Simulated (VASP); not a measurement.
# NaSi11N16 (a cell with a defect) in VASP: a series of runs, part 2 of 2

VASP 6.6.1. Earlier steps stand in the parts before.

**3. Single point, LDA**

The input, INCAR:

```
  PREC = Accurate
  ENCUT = 520
  EDIFF = 1E-6
  ISMEAR = -1
  SIGMA = 0.01
  LREAL = False
  LASPH = True
  NELM = 120
  ALGO = Normal
  ISIF = 2
  LWAVE = False
  LCHARG = False
  NELECT = 132.0
  NBANDS = 86
  GGA_COMPAT = False
```

The input, KPOINTS:

```
Automatic mesh
0
Gamma
  1 1 1
  0.25 0.25 0.25
```

The input, POSCAR:

```
NaSi11N16
1.0
    7.6633883346      0.0000000000      0.0000000000
   -3.8316941673      6.6366889768      0.0000000000
    0.0000000000      0.0000000000      5.8522779955
Si N Na
11 16 1
Direct
    0.2334864096      0.8268027662      0.3851054072
    0.4151815745      0.2047166249      0.1262257344
    0.8282139458      0.5889168609      0.1259325456
    0.1642531880      0.4167160510      0.3615256177
    0.5943843898      0.7613497139      0.3737828104
    0.7641155821      0.1665822039      0.1258307082
    0.2339721425      0.8278076237      0.8623990756
    0.8314838257      0.5874988084      0.6271086140
    0.1649027034      0.4173905023      0.8870417233
    0.5939952311      0.7606466077      0.8747165812
    0.7780929838      0.1723860891      0.6268906880
    0.3364039704      0.6682955436      0.3720190585
    0.6647555678      0.3262399103      0.1317627128
    0.9710696491      0.6732404987      0.3726289956
    0.3092949195      0.9550683640      0.1240722469
    0.6687820005      0.6916168579      0.1245573915
    0.2894592787      0.2989474164      0.2656713091
    0.0099520133      0.3602358519      0.1234590342
    0.7136173744      0.0241901160      0.3752798621
    0.3363662991      0.6686857598      0.8705695655
    0.7034722427      0.3390315122      0.6353328562
    0.9720998882      0.6770189555      0.8800173458
    0.2948775649      0.9620451018      0.6233439470
    0.6599901793      0.6813102404      0.6240870777
    0.2956531792      0.3058451949      0.9874026198
    0.0530843860      0.3171949514      0.6242062327
    0.7128734562      0.0232449615      0.8763159424
    0.3933064990      0.2818316647      0.6254256251
```

Potentials or basis: VASP PAW LDA potentials, release 64 (Si, N, Na_pv).

Launch:

```
$ cat potpaw_LDA.64/Si/POTCAR potpaw_LDA.64/N/POTCAR potpaw_LDA.64/Na_pv/POTCAR > POTCAR
$ mpirun -np 1 vasp_std > vasp.out
```

OUTCAR:

```text
PREC = Accurate
   ENCUT = 520
   EDIFF = 1E-6
   ISMEAR = -1
   LREAL = False
   LASPH = True
   NELM = 120
   ISIF = 2
   NELECT = 132.0

 ion  position               nearest neighbor table
   1  0.233  0.827  0.385-  23 1.66  12 1.75  15 1.75  14 1.75   7 2.79   4 2.92   2 2.93   8 3.03
                             5 3.05   7 3.06   3 3.10
   2  0.415  0.205  0.126-  13 1.66  15 1.66  25 1.68  17 1.68   6 2.83   1 2.93   7 2.94   3 3.06

   3  0.828  0.589  0.126-  14 1.73  22 1.73  16 1.75  13 1.76   8 2.92   8 2.93   6 3.02   2 3.06
                             5 3.07  10 3.08   1 3.10   7 3.12
[... 752 lines left out ...]
  in kB       89.1197447     68.8577283     -3.3252328    -15.7882856      1.4965604      1.2794645
  external PRESSURE =      51.5507467 kB  Pullay stress =       0.0000000 kB

 VOLUME and BASIS-vectors are now :
 -----------------------------------------------------------------------------
  energy-cutoff  :      520.00
  volume of cell :      297.64
      direct lattice vectors                 reciprocal lattice vectors
     7.663388335  0.000000000  0.000000000     0.130490581  0.075338772  0.000000000
    -3.831694167  6.636688977  0.000000000     0.000000000  0.150677545  0.000000000
     0.000000000  0.000000000  5.852277995     0.000000000  0.000000000  0.170873633

 POSITION                                       TOTAL-FORCE (eV/Angst)
 -----------------------------------------------------------------------------------
     -1.37876      5.48723      2.25374        -0.064939     -0.080751     -0.039946
      2.39729      1.35864      0.73871        -0.096536      0.034494     -0.013270
      4.09038      3.90846      0.73699        -0.010662     -0.058150      0.028169
     -0.33799      2.76561      2.11575         0.083959      0.009696     -0.019682
      1.63774      5.05284      2.18748        -0.004497     -0.101605      0.008063
      5.21742      1.10555      0.73640         0.068051      0.189313     -0.038814
[... 20 lines left out ...]
      5.37396      0.15427      5.12844        -0.068903      0.100777      0.047324
      1.93417      1.87043      3.66016         0.042688     -0.025852      0.006203
 -----------------------------------------------------------------------------------
    total drift:                                0.000811     -0.000221      0.000362

  FREE ENERGIE OF THE ION-ELECTRON SYSTEM (eV)
  ---------------------------------------------------
  free  energy   TOTEN  =      -233.7981362497 eV

  energy  without entropy=     -233.7981362497  energy(sigma->0) =     -233.79813625
```

stdout:

```text
POSCAR found type information on POSCAR SiN Na
 POSCAR found :  3 types and      28 ions
 scaLAPACK will be used
 -----------------------------------------------------------------------------
|                                                                             |
|                                                                             |
|     You have a (more or less) 'large supercell' and for larger cells it     |
|     might be more efficient to use real-space projection operators.         |
|     Therefore, try LREAL= Auto in the INCAR file.                           |
|     Mind: For very accurate calculation, you might also keep the            |
|     reciprocal projection scheme (i.e. LREAL=.FALSE.).                      |
|                                                                             |
 -----------------------------------------------------------------------------

 LDA part: xc-table for (Slater(with rela. corr.)+CA(PZ))
 , standard interpolation
 POSCAR, INCAR and KPOINTS ok, starting setup
 FFT: planning ... GRIDC
 FFT: planning ... GRID_SOFT
 FFT: planning ... GRID
 WAVECAR not read
 entering main loop
 the old and the new charge density differ
 old charge density:   131.00000 new  132.00000
    0.420E+01
```

It took 6.9 min on 1 thread of Intel Xeon 8259CL, shared host; peak memory 0.38 GiB.

Results:

```
Free energy   : -233.7981 eV
Largest force : 0.417 eV/Å
```

Forces in eV/Å, atoms in the order of the input:
```
Si  -0.065 -0.081 -0.040
Si  -0.097  0.034 -0.013
Si  -0.011 -0.058  0.028
Si   0.084  0.010 -0.020
Si  -0.004 -0.102  0.008
Si   0.068  0.189 -0.039
Si  -0.031 -0.054  0.073
Si  -0.035 -0.043 -0.044
Si   0.141 -0.019 -0.021
Si  -0.007 -0.092  0.022
Si   0.043  0.042 -0.032
N   -0.041 -0.018  0.062
N    0.157  0.020 -0.069
N    0.124  0.045  0.081
N   -0.016 -0.055 -0.018
N   -0.050 -0.001  0.035
N   -0.046  0.199 -0.363
N   -0.057 -0.194  0.059
N   -0.104  0.091  0.014
N   -0.075 -0.006  0.104
N    0.148  0.089 -0.137
N    0.090 -0.048 -0.132
N    0.081 -0.268  0.011
N   -0.046  0.089  0.050
N   -0.085  0.072  0.246
N   -0.139  0.083  0.083
N   -0.069  0.101  0.047
Na   0.043 -0.026  0.006
```

Caveat: the k points lie up to 1.07 Å⁻¹ apart; the cell carries a net charge on a neutralising background, which shifts energy and pressure; the cell is charged against a uniform background, so pressure and absolute levels hang on convention.
